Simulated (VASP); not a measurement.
Wanted: the native input for a VASP 6.6.1 run.

```
Task                   : single point
Functional             : PBE
Potentials or basis    : VASP PAW PBE potentials, release 64 (Ta_pv, F)
Cutoff                 : 520 eV
k mesh                 : 5 × 5 × 5
Occupations            : gaussian, width 0.05 eV
Spin                   : collinear spin, twin_end start
Starting moments       : [0.84, 0.06, 0.06, 0.06] μB
Hubbard terms          : Ta d U = 7.0 eV, J = 0.9 eV
Dipole correction      : no
LDAUTYPE               : 1
Hund's J               : 0.9
Further INCAR settings : ALGO = Normal; EDIFF = 1e-07; NBANDS = 28
```

The structure of TaF3 lies in POSCAR:

```
TaF3
1.0
    3.9012005900      0.0000000000      0.0000000000
    0.0000000000      3.9012005900      0.0000000000
    0.0000000000      0.0000000000      3.9012005900
Ta F
1 3
Direct
    0.0000000000      0.0000000000      0.0000000000
    0.5000000000      0.0000000000      0.0000000000
    0.0000000000      0.5000000000      0.0000000000
    0.0000000000      0.0000000000      0.5000000000
```

One way to write it, as run:

INCAR

```
SYSTEM = TaF3
  PREC = Accurate
  ENCUT = 520
  EDIFF = 1E-7
  ISMEAR = 0
  SIGMA = 0.05
  LREAL = .FALSE.
  LASPH = .TRUE.
  NELM = 150
  ALGO = Normal
  ISIF = 2
  LWAVE = .FALSE.
  LCHARG = .FALSE.
  ISPIN = 2
  MAGMOM = 0.84 0.06 0.06 0.06
  LORBIT = 11
  LMAXMIX = 4
  LDAU = .TRUE.
  LDAUTYPE = 1
  LDAUL = 2 -1
  LDAUU = 7 0
  LDAUJ = 0.9 0
  LDAUPRINT = 1
  GGA = PE
  NBANDS = 28
```

KPOINTS

```
Automatic mesh
0
G
  5 5 5
  0 0 0
```

Potentials or basis: VASP PAW PBE potentials, release 64 (Ta_pv, F).

Launch:

```console
$ cat potpaw_PBE.64/Ta_pv/POTCAR potpaw_PBE.64/F/POTCAR > POTCAR
$ mpirun -np 1 vasp_std > vasp.out
```

Results of the run:

The pressure is 39.9 GPa and the band gap on the k mesh is none (metal or under the smearing width). The net moment is 2.00 μB per cell, the site moments are Ta +1.61; F +0.01 μB and the valence electrons inside the program's atomic spheres are Ta 9.02; F 6.20.

Caveat: the pressure on the cell as given is tens of GPa.

Run time: 21 s on 1 thread of AMD EPYC 9R45 96-Core Processor (Zen 5) (shared host), peak memory 0.16 GiB.
